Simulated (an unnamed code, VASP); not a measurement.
# Cross-check of C212N3 between VASP and the unnamed code, part 2 of 2

One calculation is typed for both programs; each brings its own data sets. How far apart do they land? The cell is taken from a series of runs on this material, whose earlier steps may have relaxed, scaled, displaced or heated it; both programs get it as it stands.

VASP 6.6.1 and the unnamed code.

So far: Starting point; the unnamed code: single point, PBE.

### Step 3. VASP: single point, PBE

Level of this step: PBE, spin-polarised from a ferromagnetic start; plane waves and PAW (C, N) (VASP).

The same cell, functional, mesh and smearing now go to VASP, with its own data sets.

Lines of VASP's logs that name or quote its potential files are left out.

Input file INCAR:

```
SYSTEM = C212N3
PREC = Accurate
ENCUT = 520
EDIFF = 1E-06
NELM = 200
ISMEAR = -1
SIGMA = 0.01
LREAL = Auto
ALGO = Normal
GGA = PE
NBANDS = 582
ISPIN = 2
MAGMOM = 0 0 0 0 0 0 0 0 0 0 0 0 0 0 0 0 0 -0 -0 0 0 0 0 0 0 0 0 0 0 0 0 0 -0 -0 0 -0 0 0 0 0 -0 -0 -0 -0 0 0 0 0 -0 0 -0 0 0 0 0 0 -0 -0 -0 -0 0 0 0 0 -0 -0 -0 0 0 0 0 0 0 0 0 0 0 0 0 0 -0 0 -0 -0 0 0 0 0 -0 -0 -0 -0 0 0 0 0 0 -0 -0 -0 0 0 0 0 0 0 0 0.32 -0 -0 -0 -0 0 0 0 0 -0 -0 -0 -0 0 0 0 0 -0 -0 -0 -0 0 0 0 0 -0 -0 -0.01 0 0 0 0.03 0 -0 -0 0 0 0 0 0 0 -0 -0 -0 -0 0 0 0 0 -0 -0 -0 0 0 0 0 0 -0 -0 -0 -0 0 0 0 0 -0 -0 -0 -0 0 0 0 0 -0 -0.01 -0 0 0 0.03 0 0 -0 -0 -0 0 0 0 0 0 -0.01 -0 -0 0 0.03 0 0 0 -0 -0 -0 -0 0 0 0 0 0.02 0.02 0.02
LORBIT = 11
LWAVE = .FALSE.
LCHARG = .FALSE.
ISIF = 2
NUPDOWN = 1
LASPH = .TRUE.
GGA_COMPAT = .FALSE.
```

Input file POSCAR:

```
C212N3
1.0
   10.7147452545      0.0000000000      0.0000000000
    0.0000000000     10.7147452545      0.0000000000
    0.0000000000      0.0000000000     10.7147452545
C N
212 3
Direct
    0.0001100000      0.9999200000      0.1666000000
    0.0001100000      0.1665500000      0.9999600000
[... 13 atom lines left out ...]
    0.2494900000      0.2493000000      0.5836900000
[... 15 atom lines left out ...]
    0.2494900000      0.5836400000      0.2493400000
[... 2 atom lines left out ...]
    0.1683400000      0.3341100000      0.3341500000
    0.1670900000      0.5000100000      0.5000600000
[... 2 atom lines left out ...]
    0.2525200000      0.4185800000      0.4186200000
    0.2520500000      0.5816400000      0.5816800000
[... 6 atom lines left out ...]
    0.2490500000      0.4162500000      0.7509800000
[... 15 atom lines left out ...]
    0.2490500000      0.7509400000      0.4163000000
[... 16 atom lines left out ...]
    0.5838300000      0.2493000000      0.2493500000
[... 3 atom lines left out ...]
    0.5002000000      0.1669100000      0.5000600000
[... 1 atom line left out ...]
    0.4187700000      0.2523400000      0.4186300000
[... 1 atom line left out ...]
    0.5818300000      0.2518600000      0.5816900000
[... 5 atom lines left out ...]
    0.4164400000      0.2488600000      0.7509800000
[... 2 atom lines left out ...]
    0.3342900000      0.3341000000      0.1681900000
[... 2 atom lines left out ...]
    0.5002000000      0.5000100000      0.1669500000
    0.4187700000      0.4185800000      0.2523800000
[... 2 atom lines left out ...]
    0.5818300000      0.5816400000      0.2519100000
    0.3348200000      0.3346400000      0.5038200000
    0.3348200000      0.5037900000      0.3346800000
    0.5039700000      0.3346400000      0.3346800000
    0.5911100000      0.5909300000      0.5909700000
[... 1 atom line left out ...]
    0.3339600000      0.4963900000      0.6663800000
    0.4965800000      0.3337700000      0.6663900000
    0.4999500000      0.4997600000      0.8330500000
[... 1 atom line left out ...]
    0.4172300000      0.5818000000      0.7487900000
    0.5819800000      0.4170400000      0.7487900000
[... 5 atom lines left out ...]
    0.4164500000      0.7509400000      0.2489000000
[... 3 atom lines left out ...]
    0.3339600000      0.6663400000      0.4964300000
[... 1 atom line left out ...]
    0.4965800000      0.6663400000      0.3338100000
    0.4999500000      0.8330100000      0.4998100000
    0.4172300000      0.7487500000      0.5818400000
[... 1 atom line left out ...]
    0.5819800000      0.7487500000      0.4170800000
[... 3 atom lines left out ...]
    0.5003100000      0.6653800000      0.6654200000
[... 18 atom lines left out ...]
    0.7511300000      0.2488600000      0.4163000000
[... 14 atom lines left out ...]
    0.7511300000      0.4162600000      0.2489000000
[... 3 atom lines left out ...]
    0.6665200000      0.3337600000      0.4964400000
    0.6665300000      0.4963900000      0.3338100000
[... 1 atom line left out ...]
    0.8331900000      0.4997600000      0.4998000000
    0.7489400000      0.4170400000      0.5818400000
    0.7489400000      0.5818000000      0.4170800000
[... 3 atom lines left out ...]
    0.6655700000      0.5001200000      0.6654200000
[... 14 atom lines left out ...]
    0.6655700000      0.6653800000      0.5001600000
[... 15 atom lines left out ...]
    0.4110100000      0.4108100000      0.5906000000
    0.4110100000      0.5905600000      0.4108600000
    0.5907500000      0.4108200000      0.4108700000
```

Input file KPOINTS:

```
Automatic mesh
0
Gamma
1 1 1
0 0 0
```

The projector-augmented-wave data sets are C and N (PBE family, release 64).

Command:

```
$ export OMP_NUM_THREADS=3
$ mpirun -np 1 vasp_gam
```

Numbers of over 12 decimals in the logs are rounded to 6 here.

Output:

```text
[banner, memory and clock lines left out]
running    1 mpi-ranks, on    1 nodes
[...]
Offloading initialized ...    1 GPUs detected
[...]
LDA part: xc-table for (Slater+PW92), standard interpolation
 POSCAR, INCAR and KPOINTS ok, starting setup
[...]
entering main loop
       N       E                     dE             d eps       ncg     rms          rms(c)
DAV:   1     0.617163549603E+04    0.61716E+04   -0.52588E+05  2336   0.155E+03
DAV:   2    -0.141911881036E+04   -0.75908E+04   -0.71062E+04  3052   0.354E+02
DAV:   3    -0.200020413211E+04   -0.58109E+03   -0.57498E+03  2944   0.937E+01
DAV:   4    -0.201355932414E+04   -0.13355E+02   -0.13292E+02  2912   0.154E+01
[...]
DAV:  14    -0.194625581456E+04   -0.93691E-04   -0.63575E-05  2784   0.133E-02    0.128E-02
DAV:  15    -0.194625582326E+04   -0.86984E-05   -0.13060E-05  2832   0.586E-03    0.522E-03
DAV:  16    -0.194625582291E+04    0.35033E-06   -0.11697E-06  1976   0.169E-03
   1 F= -.19462558E+04 E0= -.19462558E+04  d E =-.159554E-12  mag=     1.0000
```

OUTCAR, selected parts (step 3):

```text
 magnetization (x)
# of ion       s       p       d       tot
------------------------------------------
    1       -0.000   0.000   0.000   0.000
    2       -0.000   0.000   0.000   0.000
    3       -0.000   0.000   0.000   0.000
    4        0.000   0.000   0.000   0.000
    5        0.000   0.000   0.000   0.000
    6        0.000   0.000   0.000   0.000
[...]
213        0.003   0.017   0.000   0.020
  214        0.003   0.017   0.000   0.020
  215        0.003   0.017   0.000   0.020
--------------------------------------------------
tot          0.070   0.560   0.000   0.630
```

The run ends at a pressure of 0.42 GPa, with forces up to 0.031 eV/Å.

### Step 4. Differences

Known differences besides the potentials themselves: VASP starts from the moments at which the unnamed code ended; the cutoff is 420 eV in the unnamed code and 520 eV in VASP (PREC = Accurate, projectors in real space); site moments are counted in spheres of each program's own size. Total energies have different zeros and are not compared.

The two programs side by side:

```tsv
quantity	unnamed code	VASP	difference
total moment, fixed by the input (μB)	1.00	1.00	0.00
moment on C108 (μB)	0.32	0.42	-0.11
```

The largest component of a force difference here is 23 meV/Å.

### Step 5. Outcome

```
difference in moment on C108 (single point, PBE) : -0.11 μB
```

**Reading.** The difference in moment on C108 is -0.11 μB (single point, PBE). Such differences can come from data sets, numerical settings and the points named under the comparisons, not from the functional's error against experiment.

[Lines on the potential files, build, host, timing and source positions are cut from VASP's logs without a mark.]

[Logs are printed without paths, hosts, clocks, repeated set-up lines and the standing remarks that a program may print on its own settings, such as how far it seeks lower states.]

[Hosts, paths, dates, database ids (printed as entryN), source tags and the programs' standing remarks are cut or masked in the printed files.]

[VASP runs that did not converge can be left out without a line of their own.]
